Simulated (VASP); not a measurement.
# Cs8Hg4HF16 (a cell with a defect) in VASP: single point with r2SCAN

Aim: the single point of Cs8Hg4HF16 (a cell with a defect) with r2SCAN.

Program: VASP 6.6.1. These are calculated values, not measurements. Logs are shortened: lines on timing, memory, paths and dates and some standing lists are left out, and cuts for length are marked.

## Step 1: The cell of the first run

The cell holds a defect, 29 atoms: a = 9.307 Å, b = 9.307 Å, c = 7.859 Å, α = 107.22°, β = 107.22°, γ = 90.00°.

## Step 2: Single point, r2SCAN, collinear spin

POSCAR

```
Cs8Hg4HF16
1.0
    0.0000000000     -9.3073282000      0.0000000000
    9.3073282000      0.0000000000      0.0000000000
   -2.3268320500      2.3268320500      7.1366065700
Cs Hg F H
8 4 16 1
Direct
    0.1709794800      0.1719906500      0.7203722600
    0.2989398000      0.3083363300      0.2783244300
    0.1696187300      0.6842656300      0.7182481700
    0.3107414500      0.8447027500      0.2916569600
    0.6762322400      0.1731640400      0.7126135700
    0.8289063100      0.3140617600      0.2878720800
    0.6991884500      0.6769492100      0.7396064600
    0.8197377900      0.8329577300      0.2852790600
   -0.0055273100     -0.0018077400     -0.0022446900
    0.0051139200      0.5004253900      0.0099683300
    0.4963847500      0.0011384300      0.0005037100
    0.4931488800      0.4866684600     -0.0486886000
    0.0677255200      0.0832075200      0.3218176900
    0.4706171200      0.4109915700      0.6485359000
   -0.0105713000      0.2431540400     -0.0131076200
    0.2431497200     -0.0002464900     -0.0002002700
    0.0786555600      0.5546943000      0.3245090200
    0.4099368500      0.9479493000      0.6872988100
    0.0041806200      0.7548886300      0.0186832600
    0.2562982400      0.5045049600      0.0128610900
    0.5807414500      0.0579019900      0.3155296700
    0.9291880300      0.4365892000      0.6921106000
    0.4994309100      0.2553233800      0.0165692000
    0.7471614000     -0.0009698500     -0.0039418000
    0.5155335300      0.5967545600      0.3591139800
    0.9264143100      0.9065148800      0.6775954500
    0.4965102700      0.7488140100     -0.0068743600
    0.7585451400      0.5059750000      0.0236757000
    0.4862400800      0.5591154300      0.2215153300
```

INCAR.step1

```
ALGO = Normal
EDIFF = 1E-4
ENCUT = 520
GGA = PE
ISMEAR = 0
ISPIN = 2
LASPH = True
LCHARG = False
LREAL = Auto
LWAVE = True
MAGMOM = 0 0 0 0 0 0 0 0 0.02 0.04 0.04 0.05 0.01 0.03 0 0 0.03 0.03 0 0.03 0.03 0.03 0.03 0 0.02 0.01 0.03 0.02 0.01
NBANDS = 140
NELM = 150
NUPDOWN = 1.0
PREC = Accurate
SIGMA = 0.01
```

INCAR.step2

```
ALGO = Normal
EDIFF = 1E-7
ENCUT = 520
ISIF = 2
ISMEAR = 0
ISPIN = 2
ISTART = 1
LASPH = True
LCHARG = False
LMIXTAU = True
LORBIT = 11
LREAL = Auto
LWAVE = False
MAGMOM = 0 0 0 0 0 0 0 0 0.02 0.04 0.04 0.05 0.01 0.03 0 0 0.03 0.03 0 0.03 0.03 0.03 0.03 0 0.02 0.01 0.03 0.02 0.01
METAGGA = R2SCAN
NBANDS = 140
NELM = 150
NUPDOWN = 1.0
PREC = Accurate
SIGMA = 0.01
```

KPOINTS

```
k-points
0
Gamma
  1 1 1
```

Potentials or basis: VASP PAW PBE potentials, release 64 (Cs_sv, Hg, F, H).

Launch:

```
$ cat potpaw_PBE.64/Cs_sv/POTCAR potpaw_PBE.64/Hg/POTCAR potpaw_PBE.64/F/POTCAR potpaw_PBE.64/H/POTCAR > POTCAR
$ cp INCAR.step1 INCAR
$ mpirun -np 1 vasp_gam > vasp.out
$ cp INCAR.step2 INCAR
$ mpirun -np 1 vasp_gam > vasp.out
```

OUTCAR:

```text
EDIFF = 1E-7
   ENCUT = 520
   ISIF = 2
   ISMEAR = 0
   ISPIN = 2
   ISTART = 1
   LASPH = True
   LORBIT = 11
   LREAL = Auto
   METAGGA = R2SCAN
   NELM = 150
   NUPDOWN = 1.0
   PREC = Accurate

 ion  position               nearest neighbor table
   1  0.171  0.172  0.720-
   2  0.299  0.308  0.278-
   3  0.170  0.684  0.718-
   4  0.311  0.845  0.292-
   5  0.676  0.173  0.713-
   6  0.829  0.314  0.288-
   7  0.699  0.677  0.740-
   8  0.820  0.833  0.285-
   9  0.994  0.998  0.998-  26 2.29  24 2.30  15 2.31  16 2.31  13 2.31  19 2.32
  10  0.005  0.500  0.010-  17 2.26  22 2.27  28 2.33  20 2.33  15 2.35  19 2.35
  11  0.496  0.001  0.001-  18 2.25  21 2.26  23 2.33  27 2.33  24 2.34  16 2.36
  12  0.493  0.487  0.951-  29 2.05  14 2.22  23 2.35  28 2.36  27 2.36  20 2.39
  13  0.068  0.083  0.322-   9 2.31
  14  0.471  0.411  0.649-  12 2.22
  15  0.989  0.243  0.987-   9 2.31  10 2.35
  16  0.243  1.000  1.000-   9 2.31  11 2.36
  17  0.079  0.555  0.325-  10 2.26
  18  0.410  0.948  0.687-  11 2.25
  19  0.004  0.755  0.019-   9 2.32  10 2.35
  20  0.256  0.505  0.013-  10 2.33  12 2.39
  21  0.581  0.058  0.316-  11 2.26
  22  0.929  0.437  0.692-  10 2.27
  23  0.499  0.255  0.017-  11 2.33  12 2.35
  24  0.747  0.999  0.996-   9 2.30  11 2.34
  25  0.516  0.597  0.359-  29 0.98
  26  0.926  0.907  0.678-   9 2.29
  27  0.497  0.749  0.993-  11 2.33  12 2.36
  28  0.759  0.506  0.024-  10 2.33  12 2.36
  29  0.486  0.559  0.222-  25 0.98  12 2.05

  LATTYP: Found a base centered monoclinic cell.
 ALAT       =    13.1625497699
 B/A-ratio  =     1.0000000000
 C/A-ratio  =     0.5970513393
 COS(beta)  =    -0.4187244606

  Lattice vectors:

 A1 = (   0.0000000000,  -9.3073282000,   0.0000000000)
 A2 = (   9.3073282000,   0.0000000000,   0.0000000000)
 A3 = (  -2.3268320500,   2.3268320500,   7.1366065700)

Analysis of symmetry for initial positions (statically):
=====================================================================
 Subroutine PRICEL returns:
 Original cell was already a primitive cell.

 Routine SETGRP: Setting up the symmetry group for a
 base centered monoclinic supercell.

 Subroutine GETGRP returns: Found  1 space group operations
 (whereof  1 operations were pure point group operations)
 out of a pool of  4 trial point group operations.

The static configuration has the point symmetry C_1 .

Analysis of symmetry for dynamics (positions and initial velocities):
=====================================================================
 Subroutine PRICEL returns:
 Original cell was already a primitive cell.

 Routine SETGRP: Setting up the symmetry group for a
 base centered monoclinic supercell.

 Subroutine GETGRP returns: Found  1 space group operations
 (whereof  1 operations were pure point group operations)
 out of a pool of  4 trial point group operations.

The dynamic configuration has the point symmetry C_1 .

Analysis of structural, dynamic, and magnetic symmetry:
=====================================================================
 Subroutine PRICEL returns:
 Original cell was already a primitive cell.

 Routine SETGRP: Setting up the symmetry group for a
 base centered monoclinic supercell.

 Subroutine GETGRP returns: Found  1 space group operations
 (whereof  1 operations were pure point group operations)
 out of a pool of  4 trial point group operations.

The overall configuration has the point symmetry C_1 .

 Subroutine INISYM returns: Found  1 space group operations
 (whereof  1 operations are pure point group operations),
 and found     1 'primitive' translations

----------------------------------------------------------------------------------------

                                     Primitive cell

  volume of cell :     618.2182

  direct lattice vectors                    reciprocal lattice vectors
     0.000000000 -9.307328200  0.000000000     0.000000000 -0.107442220  0.035030655
     9.307328200  0.000000000  0.000000000     0.107442220  0.000000000  0.035030655
    -2.326832050  2.326832050  7.136606570     0.000000000  0.000000000  0.140122619

[... 96 lines left out ...]
   number of dos      NEDOS =    301   number of ions     NIONS =     29
   total plane-waves  NPLWV = 294000
   dimension x,y,z NGX =    70 NGY =   70 NGZ =   60
   dimension x,y,z NGXF=   140 NGYF=  140 NGZF=  120
   ions per type =               8   4  16   1
   NGX,Y,Z   is equivalent  to a cutoff of  12.50, 12.50, 12.69 a.u.
   NGXF,Y,Z  is equivalent  to a cutoff of  25.01, 25.01, 25.39 a.u.
 SYSTEM =  unknown system
   PREC   = accura    normal or accurate (medium, high low for compatibility)
   ISTART =      1    job   : 0-new  1-cont  2-samecut
   ICHARG =      0    charge: 1-file 2-atom 10-const
   ISPIN  =      2    spin polarized calculation?
   LNONCOLLINEAR =      F non collinear calculations
   LSORBIT =      F    spin-orbit coupling
   LASPH  =      T    aspherical Exc in radial PAW
   ENCUT  =  520.0 eV  38.22 Ry    6.18 a.u.  17.31 17.31 14.61*2*pi/ulx,y,z
   NELM   =    150;   NELMIN=  2; NELMDL=  0     # of ELM steps
   EDIFF  = 0.1E-06   stopping-criterion for ELM
   LREAL  =      T    real-space projection
   EDIFFG = 0.1E-05   stopping-criterion for IOM
   NSW    =      0    number of steps for IOM
   IBRION =     -1    ionic relax: 0-MD 1-quasi-New 2-CG
   NFREE  =      0    steps in history (QN), initial steepest desc. (CG)
   ISIF   =      2    stress and relaxation
   ISYM   =      2    0-nonsym 1-usesym 2-fastsym
   POTIM  = 0.5000    time-step for ionic-motion
   TEBEG  =    0.0;   TEEND  =   0.0 temperature during run
   PSTRESS=    0.0 pullay stress
   NELECT =     233.0000    total number of electrons
   NUPDOWN=       1.0000    fix difference up-down
   EMIN   =  10.00;   EMAX   =-10.00  energy-range for DOS
   EFERMI =   0.00;   METHOD = LEGACY
   ISMEAR =     0;   SIGMA  =   0.01  broadening in eV -4-tet -1-fermi 0-gaus
   EFERMI_NEDOS =   21; number of points for ismear=-14 and -15
   IALGO  =     38    algorithm
   IMIX   =      4    mixing-type and parameters
     AMIX     =   0.40;   BMIX     =  1.00
     AMIX_MAG =   1.60;   BMIX_MAG =  1.00
  volume/ion in A,a.u.               =      21.32       143.86
  Fermi-wavevector in a.u.,A,eV,Ry     =   1.182532  2.234661 19.026138  1.398382
  Thomas-Fermi vector in A             =   2.318784
   LORBIT       =     11    0 simple, 1 ext, 2 COOP (PROOUT), +10 PAW based schemes
   METAGGA = R2SCAN    functional components
   LHFCALC =     F    Hartree Fock is set to
   AEXX    =    0.0000 exact exchange contribution
   IVDW    =     0    specifies the selected vdW correction
   LEPSILON=     F    determine dielectric tensor
   LRPA    =     F    only Hartree local field effects (RPA)
 spin polarized calculation
 Gauss-broadening in eV      SIGMA  =   0.01
  energy-cutoff  :      520.00
  volume of cell :      618.22
 maximum number of plane-waves:      8330
 NGX is ok and might be reduce to    70
   NGX = 35   NGY = 35   NGZ = 29

 number of electron     233.0000005 magnetization       1.0000000

 Free energy of the ion-electron system (eV)
  ---------------------------------------------------
  ext. energy  EPLUGINS =         0.00000000
  ---------------------------------------------------
  free energy    TOTEN  =      -516.92496518 eV

  energy without entropy =     -516.92496518  energy(sigma->0) =     -516.92496518

 E-fermi :  -0.8868     XC(G=0):  -9.2623

 val. band max:        0.8068420136   @ k =   0.0000   0.0000   0.0000
 cond. band min:       1.1503632266   @ k =   0.0000   0.0000   0.0000
 fundamental gap:      0.3435212130
 Fermi energy:         0.8901702172

 spin component 1

 k-point     1 :       0.0000    0.0000    0.0000
  band No.  band energies     occupation
      1     -26.6031      1.00000
      2     -23.3839      1.00000
      3     -23.2715      1.00000
      4     -23.2476      1.00000
      5     -23.2454      1.00000
      6     -23.2118      1.00000
[... 120 lines left out ...]
    127       6.2891      0.00000
    128       6.3634      0.00000
 Fermi energy:        -0.8867505436

 spin component 2

 k-point     1 :       0.0000    0.0000    0.0000
  band No.  band energies     occupation
      1     -26.5126      1.00000
      2     -23.3797      1.00000
      3     -23.2700      1.00000
      4     -23.2492      1.00000
      5     -23.2457      1.00000
      6     -23.1593      1.00000
[... 120 lines left out ...]
    127       6.3078      0.00000
    128       6.3820      0.00000
 [bands above 128 left out]

------------------------ aborting loop because EDIFF is reached ----------------------------------------

  FORCE on cell =-STRESS in cart. coord.  units (eV):
  Direction    XX          YY          ZZ          XY          YZ          ZX
  --------------------------------------------------------------------------------------
  -------------------------------------------------------------------------------------
  Total        4.8346603      4.7576628     11.1460344      0.4414641     -0.3195408     -0.1231697
  in kB       12.5295287     12.3299816     28.8861158      1.1441005     -0.8281236     -0.3192072
  external PRESSURE =      17.9152087 kB  Pullay stress =       0.0000000 kB

 VOLUME and BASIS-vectors are now :
 -----------------------------------------------------------------------------
  energy-cutoff  :      520.00
  volume of cell :      618.22
      direct lattice vectors                 reciprocal lattice vectors
     0.000000000 -9.307328200  0.000000000     0.000000000 -0.107442220  0.035030655
     9.307328200  0.000000000  0.000000000     0.107442220  0.000000000  0.035030655
    -2.326832050  2.326832050  7.136606570     0.000000000  0.000000000  0.140122619

 POSITION                                       TOTAL-FORCE (eV/Angst)
 -----------------------------------------------------------------------------------
     -0.07541      0.08482      5.14101         0.063284     -0.022525     -0.045108
      2.22217     -2.13472      1.98629        -0.005463     -0.028234      0.032160
      4.69744      0.09255      5.12585        -0.023224     -0.062360     -0.029523
      7.18329     -2.21354      2.08144        -0.049551     -0.013178      0.036433
     -0.04644     -4.63578      5.08564         0.000720     -0.027687     -0.025747
      2.25325     -7.04507      2.05443         0.016475      0.074752      0.052352
[... 21 lines left out ...]
      4.65419     -7.00494      0.16896        -0.014148     -0.101671      0.014031
      4.68844     -4.01017      1.58087         0.010614     -0.017481      0.281871
 -----------------------------------------------------------------------------------
    total drift:                                0.007022     -0.005208     -0.004783

  FREE ENERGIE OF THE ION-ELECTRON SYSTEM (eV)
  ---------------------------------------------------
  free  energy   TOTEN  =      -516.9249651802 eV

  energy  without entropy=     -516.9249651802  energy(sigma->0) =     -516.92496518

 total charge

# of ion       s       p       d       tot
------------------------------------------
    1        1.850   4.726   0.029   6.605
    2        1.852   4.731   0.032   6.615
    3        1.850   4.726   0.028   6.604
    4        1.851   4.730   0.029   6.610
    5        1.850   4.727   0.029   6.606
    6        1.850   4.726   0.027   6.603
[... 21 lines left out ...]
   28        1.747   4.330   0.000   6.076
   29        0.529   0.138   0.000   0.666
--------------------------------------------------
tot         45.304 108.397  38.390 192.091

 magnetization (x)

# of ion       s       p       d       tot
------------------------------------------
    1        0.002   0.000   0.000   0.002
    2        0.002  -0.000  -0.000   0.002
    3        0.002   0.000   0.000   0.002
    4        0.002  -0.000   0.000   0.001
    5        0.002  -0.000   0.000   0.002
    6        0.002  -0.000  -0.000   0.002
[... 21 lines left out ...]
   28        0.004   0.013   0.000   0.016
   29        0.007   0.008   0.000   0.014
--------------------------------------------------
tot          0.421   0.260   0.034   0.715
```

It took 10 min on 1 thread of Intel Xeon 6975P-C (Granite Rapids), shared host; peak memory 1 GiB.

Results:

* Free energy: -516.9250 eV
* Pressure: 1.8 GPa
* Largest force: 0.283 eV/Å
* Net moment: 1.00 μB per cell
* Site moments: Cs +0.00; Hg +0.04, +0.07, +0.23 (each value once); F +0.01, +0.03, -0.00, +0.02 (each value once); H +0.01 μB
* Valence electrons inside the program's atomic spheres: Cs 6.61, 6.62, 6.60 (each value once); Hg 10.28, 10.27, 10.37 (each value once); F 6.08, 6.09, 6.07, 6.17 (each value once); H 0.67

Forces in eV/Å, atoms in the order of the input:
```
Cs   0.063 -0.023 -0.045
Cs  -0.005 -0.028  0.032
Cs  -0.023 -0.062 -0.030
Cs  -0.050 -0.013  0.036
Cs   0.001 -0.028 -0.026
Cs   0.016  0.075  0.052
Cs   0.042  0.020 -0.108
Cs  -0.064  0.025  0.048
Hg   0.001  0.001  0.002
Hg   0.000 -0.018 -0.006
Hg  -0.002  0.005  0.006
Hg   0.003  0.029  0.083
F   -0.004  0.001 -0.017
F    0.013 -0.017 -0.107
F   -0.014  0.013  0.002
F   -0.002  0.013 -0.019
F    0.031  0.004  0.052
F   -0.027 -0.010 -0.059
F    0.021 -0.009 -0.002
F    0.011  0.136  0.016
F    0.026  0.004  0.054
F   -0.022  0.001 -0.055
F   -0.121  0.004  0.023
F    0.005 -0.014  0.002
F   -0.020 -0.012 -0.270
F    0.011  0.014  0.011
F    0.112  0.010  0.028
F   -0.014 -0.102  0.014
H    0.011 -0.017  0.282
```

Stress tensor (GPa, compression positive):
```
 1.25  0.11 -0.03
 0.11  1.23 -0.08
-0.03 -0.08  2.89
```

Caveat: the k points lie up to 0.88 Å⁻¹ apart, too coarse for converged energies, forces and pressures; the PAW data sets were made with another functional, which shifts forces and pressure a little; spin-orbit coupling is left out, which moves the levels of the heavy elements; the total moment is fixed, so each spin has its own Fermi level and the state may be an excited one.
